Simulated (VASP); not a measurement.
# MgCrF6 (R3) in VASP: single point with LDA

Aim: the single point of MgCrF6 with LDA.

Program: VASP 6.6.1. These are calculated values, not measurements. Logs are shortened: lines on timing, memory, paths and dates and some standing lists are left out, and cuts for length are marked.

## Step 1: The cell of the first run

The structure is trigonal, space group R3 (No. 146). The conventional cell has a = 5.243 Å, b = 5.243 Å, c = 14.386 Å, α = 90.00°, β = 90.00°, γ = 120.00°. Within 2.7 Å of Mg (site symmetry 3) lie 6 F at 2.03 to 2.04 Å. Within 2.5 Å of Cr (site symmetry 3) lie 6 F at 1.86 to 1.87 Å. F (site symmetry 1) has 1 Cr at 1.86 Å and 1 Mg at 2.04 Å and 1 F at 2.46 Å within 2.5 Å. F (site symmetry 1) has 1 Cr at 1.86 Å and 1 Mg at 2.04 Å and 1 F at 2.46 Å within 2.5 Å. F (site symmetry 1) has 1 Cr at 1.87 Å and 1 Mg at 2.03 Å and 1 F at 2.46 Å within 2.5 Å. F (site symmetry 1) has 1 Cr at 1.87 Å and 1 Mg at 2.03 Å and 1 F at 2.46 Å within 2.5 Å. Within 2.5 Å of F (site symmetry 1) lie 1 Cr at 1.87 Å and 1 Mg at 2.03 Å and 1 F at 2.46 Å. Within 2.5 Å of F (site symmetry 1) lie 1 Cr at 1.86 Å and 1 Mg at 2.04 Å and 1 F at 2.46 Å.

## Step 2: Single point, LDA, collinear spin, antiferromagnetic start

Input file INCAR:

```
  PREC = Accurate
  ENCUT = 520
  EDIFF = 1E-6
  ISMEAR = -1
  SIGMA = 0.1
  LREAL = Auto
  LASPH = T
  NELM = 150
  ALGO = Normal
  ISIF = 2
  LWAVE = F
  LCHARG = T
  ISPIN = 2
  MAGMOM = 0 0 3 -3 0 0 0 0 0 0 0 0 0 0 0 0
  LORBIT = 11
  LMAXMIX = 4
  GGA = CA
  LVHAR = T
  NBANDS = 74
  KPAR = 4
```

Input file KPOINTS:

```
Automatic mesh
0
Gamma
  6 6 3
```

Input file POSCAR:

```
MgCrF6
1.0
    2.6212878295      1.5134012340      4.7954720752
   -2.6212878295      1.5134012340      4.7954720752
    0.0000000000     -6.0536049360      9.5909441504
Mg Cr F
2 2 12
Direct
    0.6707310000      0.6707310000      0.3353655000
    0.6707310000      0.6707310000      0.8353655000
    0.0067790000      0.0067790000      0.0033895000
    0.0067790000      0.0067790000      0.5033895000
    0.3880330000      0.0508500000      0.3960880000
    0.3880330000      0.0508500000      0.8960880000
    0.0508500000      0.7921760000      0.1940165000
    0.0508500000      0.7921760000      0.6940165000
    0.2431650000      0.6488380000      0.4568575000
    0.2431650000      0.6488380000      0.9568575000
    0.9137150000      0.2431650000      0.3244190000
    0.9137150000      0.2431650000      0.8244190000
    0.6488380000      0.9137150000      0.1215825000
    0.6488380000      0.9137150000      0.6215825000
    0.7921760000      0.3880330000      0.0254250000
    0.7921760000      0.3880330000      0.5254250000
```

Potentials or basis: VASP PAW LDA potentials, release 64 (Mg, Cr_pv, F).

On the command line:

```
cat potpaw_LDA.64/Mg/POTCAR potpaw_LDA.64/Cr_pv/POTCAR potpaw_LDA.64/F/POTCAR > POTCAR
mpirun -np 4 vasp_std > vasp.out
```

OUTCAR:

```text
PREC = Accurate
   ENCUT = 520
   EDIFF = 1E-6
   ISMEAR = -1
   LREAL = Auto
   LASPH = T
   NELM = 150
   ISIF = 2
   ISPIN = 2
   LORBIT = 11
   GGA = CA

 ion  position               nearest neighbor table
   1  0.671  0.671  0.335-  11 2.03   9 2.03  13 2.03   5 2.04  16 2.04   7 2.04   4 3.03   4 3.03
                             3 3.03
   2  0.671  0.671  0.835-  12 2.03  10 2.03  14 2.03   6 2.04  15 2.04   8 2.04   3 3.03   3 3.03
                             4 3.03
   3  0.007  0.007  0.003-  15 1.86   6 1.86   7 1.86  10 1.87  12 1.87  13 1.87   2 3.03   2 3.03
                             1 3.03
   4  0.007  0.007  0.503-  16 1.86   5 1.86   8 1.86   9 1.87  11 1.87  14 1.87   1 3.03   1 3.03
                             2 3.03
   5  0.388  0.051  0.396-   4 1.86   1 2.04
   6  0.388  0.051  0.896-   3 1.86   2 2.04
   7  0.051  0.792  0.194-   3 1.86   1 2.04
   8  0.051  0.792  0.694-   4 1.86   2 2.04
   9  0.243  0.649  0.457-   4 1.87   1 2.03
  10  0.243  0.649  0.957-   3 1.87   2 2.03
  11  0.914  0.243  0.324-   4 1.87   1 2.03
  12  0.914  0.243  0.824-   3 1.87   2 2.03
  13  0.649  0.914  0.122-   3 1.87   1 2.03
  14  0.649  0.914  0.622-   4 1.87   2 2.03
  15  0.792  0.388  0.025-   3 1.86   2 2.04
  16  0.792  0.388  0.525-   4 1.86   1 2.04

  LATTYP: Found a base centered monoclinic cell.
 ALAT       =    10.0572234178
 B/A-ratio  =     0.5212746542
 C/A-ratio  =     0.9028741857
 COS(beta)  =    -0.3009580619

  Lattice vectors:

 A1 = (   2.6212878295,   1.5134012340,   4.7954720752)
 A2 = (  -2.6212878295,   1.5134012340,   4.7954720752)
 A3 = (   0.0000000000,  -9.0804074040,   0.0000000000)

Analysis of symmetry for initial positions (statically):
=====================================================================
 Subroutine PRICEL returns following result:

  LATTYP: Found a trigonal (rhomboedric) cell.
 ALAT       =     5.6708099602
 COS(alpha) =     0.5726642456
[... 12 lines left out ...]
 Subroutine GETGRP returns: Found  1 space group operations
 (whereof  1 operations were pure point group operations)
 out of a pool of  4 trial point group operations.

The static configuration has the point symmetry C_1 .

Analysis of symmetry for dynamics (positions and initial velocities):
=====================================================================
 Subroutine PRICEL returns following result:

  LATTYP: Found a trigonal (rhomboedric) cell.
 ALAT       =     5.6708099602
 COS(alpha) =     0.5726642456
[... 12 lines left out ...]
 Subroutine GETGRP returns: Found  1 space group operations
 (whereof  1 operations were pure point group operations)
 out of a pool of  4 trial point group operations.

The dynamic configuration has the point symmetry C_1 .

Analysis of structural, dynamic, and magnetic symmetry:
=====================================================================
 Subroutine PRICEL returns following result:

  LATTYP: Found a trigonal (rhomboedric) cell.
 ALAT       =     5.6708099602
 COS(alpha) =     0.5726642456
[... 12 lines left out ...]
 Subroutine GETGRP returns: Found  1 space group operations
 (whereof  1 operations were pure point group operations)
 out of a pool of  4 trial point group operations.

The overall configuration has the point symmetry C_1 .

 Subroutine INISYM returns: Found  1 space group operations
 (whereof  1 operations are pure point group operations),
 and found     2 'primitive' translations

----------------------------------------------------------------------------------------

                                     Primitive cell

  volume of cell :     114.1436

  direct lattice vectors                    reciprocal lattice vectors
     2.621287829  1.513401234  4.795472075     0.190745936  0.110127217  0.069510014
    -2.621287829  1.513401234  4.795472075    -0.190745936  0.110127217  0.069510014
     0.000000000 -3.026802468  4.795472075     0.000000000 -0.220254435  0.069510014

  length of vectors
     5.670809960  5.670809960  5.670809960     0.230962460  0.230962460  0.230962460

  position of ions in fractional coordinates (direct lattice)
     0.670731000  0.670731000  0.670731000
     0.006779000  0.006779000  0.006779000
     0.388033000  0.050850000  0.792176000
     0.050850000  0.792176000  0.388033000
     0.243165000  0.648838000  0.913715000
     0.913715000  0.243165000  0.648838000
     0.648838000  0.913715000  0.243165000
     0.792176000  0.388033000  0.050850000

  ion indices of the primitive-cell ions
   primitive index   ion index
                 1           1
                 2           4
                 3           5
                 4           7
                 5           9
                 6          11
[... 38 lines left out ...]
|                                                                             |
|     Results are often still useful ...                                      |
|                                                                             |
 -----------------------------------------------------------------------------

 Subroutine IBZKPT returns following result:
 ===========================================

 Found     56 irreducible k-points:

 Following reciprocal coordinates:
            Coordinates               Weight
  0.000000  0.000000  0.000000      1.000000
  0.166667  0.000000  0.000000      2.000000
  0.000000 -0.166667 -0.000000      2.000000
  0.333333  0.000000 -0.000000      2.000000
  0.000000 -0.333333  0.000000      2.000000
  0.500000  0.000000  0.000000      1.000000
[... 16 lines left out ...]
  0.000000 -0.166667 -0.333333      2.000000
  0.333333 -0.000000  0.333333      2.000000
 [... further k-points ...]
   k-points           NKPTS =     56   k-points in BZ     NKDIM =     56   number of bands    NBANDS=     74
   number of dos      NEDOS =    301   number of ions     NIONS =     16
   total plane-waves  NPLWV = 148176
   dimension x,y,z NGX =    42 NGY =   42 NGZ =   84
   dimension x,y,z NGXF=    84 NGYF=   84 NGZF=  168
   ions per type =               2   2  12
   NGX,Y,Z   is equivalent  to a cutoff of  12.31, 12.31, 12.31 a.u.
   NGXF,Y,Z  is equivalent  to a cutoff of  24.63, 24.63, 24.63 a.u.
 SYSTEM =  unknown system
   PREC   = accura    normal or accurate (medium, high low for compatibility)
   ISTART =      0    job   : 0-new  1-cont  2-samecut
   ICHARG =      2    charge: 1-file 2-atom 10-const
   ISPIN  =      2    spin polarized calculation?
   LNONCOLLINEAR =      F non collinear calculations
   LSORBIT =      F    spin-orbit coupling
   LASPH  =      T    aspherical Exc in radial PAW
   ENCUT  =  520.0 eV  38.22 Ry    6.18 a.u.  10.54 10.54 21.09*2*pi/ulx,y,z
   NELM   =    150;   NELMIN=  2; NELMDL= -5     # of ELM steps
   EDIFF  = 0.1E-05   stopping-criterion for ELM
   LREAL  =      T    real-space projection
   EDIFFG = 0.1E-04   stopping-criterion for IOM
   NSW    =      0    number of steps for IOM
   IBRION =     -1    ionic relax: 0-MD 1-quasi-New 2-CG
   NFREE  =      0    steps in history (QN), initial steepest desc. (CG)
   ISIF   =      2    stress and relaxation
   ISYM   =      2    0-nonsym 1-usesym 2-fastsym
   POTIM  = 0.5000    time-step for ionic-motion
   TEBEG  =    0.0;   TEEND  =   0.0 temperature during run
   PSTRESS=    0.0 pullay stress
   NELECT =     112.0000    total number of electrons
   NUPDOWN=      -1.0000    fix difference up-down
   EMIN   =  10.00;   EMAX   =-10.00  energy-range for DOS
   EFERMI =   0.00;   METHOD = LEGACY
   ISMEAR =    -1;   SIGMA  =   0.10  broadening in eV -4-tet -1-fermi 0-gaus
   EFERMI_NEDOS =   21; number of points for ismear=-14 and -15
   IALGO  =     38    algorithm
   IMIX   =      4    mixing-type and parameters
     AMIX     =   0.40;   BMIX     =  1.00
     AMIX_MAG =   1.60;   BMIX_MAG =  1.00
  volume/ion in A,a.u.               =      14.27        96.28
  Fermi-wavevector in a.u.,A,eV,Ry     =   1.291181  2.439978 22.682921  1.667148
  Thomas-Fermi vector in A             =   2.422967
   LORBIT       =     11    0 simple, 1 ext, 2 COOP (PROOUT), +10 PAW based schemes
   GGA     = CA    functional components
   LHFCALC =     F    Hartree Fock is set to
   AEXX    =    0.0000 exact exchange contribution
   IVDW    =     0    specifies the selected vdW correction
   LEPSILON=     F    determine dielectric tensor
   LRPA    =     F    only Hartree local field effects (RPA)
 spin polarized calculation
  energy-cutoff  :      520.00
  volume of cell :      228.29
 maximum number of plane-waves:      6173
   NGX = 21   NGY = 21   NGZ = 43

 number of electron     112.0000014 magnetization      -0.0000374

 number of electron     112.0000014 magnetization       0.0000063

 Free energy of the ion-electron system (eV)
  ---------------------------------------------------
  ext. energy  EPLUGINS =         0.00000000
  ---------------------------------------------------
  free energy    TOTEN  =       -96.96304866 eV

  energy without entropy =      -96.59150318  energy(sigma->0) =      -96.77727592

 E-fermi :  -1.5393     XC(G=0):  -9.1933

 val. band max:       -1.5398388023   @ k =  -0.1667   0.3333  -0.3333
 cond. band min:      -1.5392906321   @ k =  -0.1667   0.3333   0.3333
 fundamental gap:      0.0005481703
 Fermi energy:        -1.5392908042

 spin component 1

 k-point     1 :       0.0000    0.0000    0.0000
  band No.  band energies     occupation
      1     -46.1830      1.00000
      2     -46.1804      1.00000
      3     -46.0910      1.00000
      4     -44.3313      1.00000
      5     -44.3273      1.00000
      6     -44.1476      1.00000
[... 1693 lines left out ...]
     67       5.1497      0.00000
     68       6.8115      0.00000

 [... further k-points ...]

 spin component 2

 k-point     1 :       0.0000    0.0000    0.0000
  band No.  band energies     occupation
      1     -46.1830      1.00000
      2     -46.1805      1.00000
      3     -46.0910      1.00000
      4     -44.3313      1.00000
      5     -44.3273      1.00000
      6     -44.1476      1.00000
[... 1693 lines left out ...]
     67       5.1497      0.00000
     68       6.8115      0.00000

 [... further k-points ...]

 [bands above 68 left out]

------------------------ aborting loop because EDIFF is reached ----------------------------------------

  FORCE on cell =-STRESS in cart. coord.  units (eV):
  Direction    XX          YY          ZZ          XY          YZ          ZX
  --------------------------------------------------------------------------------------
  -------------------------------------------------------------------------------------
  Total      -13.4362089    -13.4095381    -10.8225092     -0.0043542     -0.0044349      0.0156760
  in kB      -94.2987471    -94.1115648    -75.9551346     -0.0305588     -0.0311251      0.1100184
  external PRESSURE =     -88.1218155 kB  Pullay stress =       0.0000000 kB

 VOLUME and BASIS-vectors are now :
 -----------------------------------------------------------------------------
  energy-cutoff  :      520.00
  volume of cell :      228.29
      direct lattice vectors                 reciprocal lattice vectors
     2.621287829  1.513401234  4.795472075     0.190745936  0.110127217  0.069510014
    -2.621287829  1.513401234  4.795472075    -0.190745936  0.110127217  0.069510014
     0.000000000 -6.053604936  9.590944150     0.000000000 -0.110127217  0.034755007

 POSITION                                       TOTAL-FORCE (eV/Angst)
 -----------------------------------------------------------------------------------
      0.00000      0.00000      9.64942         0.000393      0.002926      0.064211
      0.00000     -3.02680     14.44489         0.000393      0.002926      0.064211
      0.00000      0.00000      0.09753        -0.000185      0.000253     -0.028699
      0.00000     -3.02680      4.89300        -0.000185      0.000253     -0.028699
      0.88385     -1.73355      5.90351        -0.136885     -0.683744     -0.677704
      0.88385     -4.76036     10.69898        -0.136885     -0.683744     -0.677704
[... 8 lines left out ...]
      1.05938      1.63222      5.90351         0.660826      0.219822     -0.681799
      1.05938     -1.39459     10.69898         0.660826      0.219822     -0.681799
 -----------------------------------------------------------------------------------
    total drift:                               -0.000021     -0.000118     -0.009845

  FREE ENERGIE OF THE ION-ELECTRON SYSTEM (eV)
  ---------------------------------------------------
  free  energy   TOTEN  =       -96.9630486612 eV

  energy  without entropy=      -96.5915031773  energy(sigma->0) =      -96.77727592

 total charge

# of ion       s       p       d       tot
------------------------------------------
    1        0.122   0.146   0.067   0.335
    2        0.122   0.146   0.067   0.335
    3        0.338   6.434   3.931  10.703
    4        0.338   6.434   3.931  10.703
    5        1.733   4.315   0.000   6.048
    6        1.733   4.315   0.000   6.048
[... 8 lines left out ...]
   15        1.733   4.315   0.000   6.047
   16        1.733   4.315   0.000   6.047
--------------------------------------------------
tot         21.711  64.951   7.995  94.658

 magnetization (x)

# of ion       s       p       d       tot
------------------------------------------
    1       -0.001  -0.000  -0.000  -0.001
    2        0.001   0.000   0.000   0.001
    3        0.017   0.014   1.855   1.885
    4       -0.017  -0.014  -1.855  -1.885
    5       -0.000  -0.009   0.000  -0.009
    6        0.000   0.009   0.000   0.009
[... 8 lines left out ...]
   15        0.000   0.008   0.000   0.008
   16       -0.000  -0.008   0.000  -0.008
--------------------------------------------------
tot          0.000   0.000   0.000   0.000
```

It took 15 min on 4 MPI ranks of Intel Xeon Platinum 8559C (Emerald Rapids), shared host; peak memory 1.1 GiB.

Results:

```
Free energy                                           : -96.9630 eV
Pressure                                              : -8.8 GPa
Largest force                                         : 0.982 eV/Å
Band gap on the k mesh                                : 0.01 eV
Net moment                                            : 0.00 μB per cell
Site moments                                          : Mg -0.00, +0.00; Cr +1.89, -1.89; F -0.01, +0.01 (each value once) μB
Valence electrons inside the program's atomic spheres : Mg 0.34; Cr 10.70; F 6.05
```

Forces in eV/Å, atoms in the order of the input:
```
Mg   0.000  0.003  0.064
Mg   0.000  0.003  0.064
Cr   0.000  0.000 -0.029
Cr   0.000  0.000 -0.029
F   -0.137 -0.684 -0.678
F   -0.137 -0.684 -0.678
F   -0.520  0.462 -0.678
F   -0.520  0.462 -0.678
F   -0.675  0.246  0.670
F   -0.675  0.246  0.670
F    0.119 -0.709  0.666
F    0.119 -0.709  0.666
F    0.551  0.461  0.666
F    0.551  0.461  0.666
F    0.661  0.220 -0.682
F    0.661  0.220 -0.682
```

Caveat: the cell stands under tension; the smearing spreads over this small gap. A k mesh can miss the band edges.
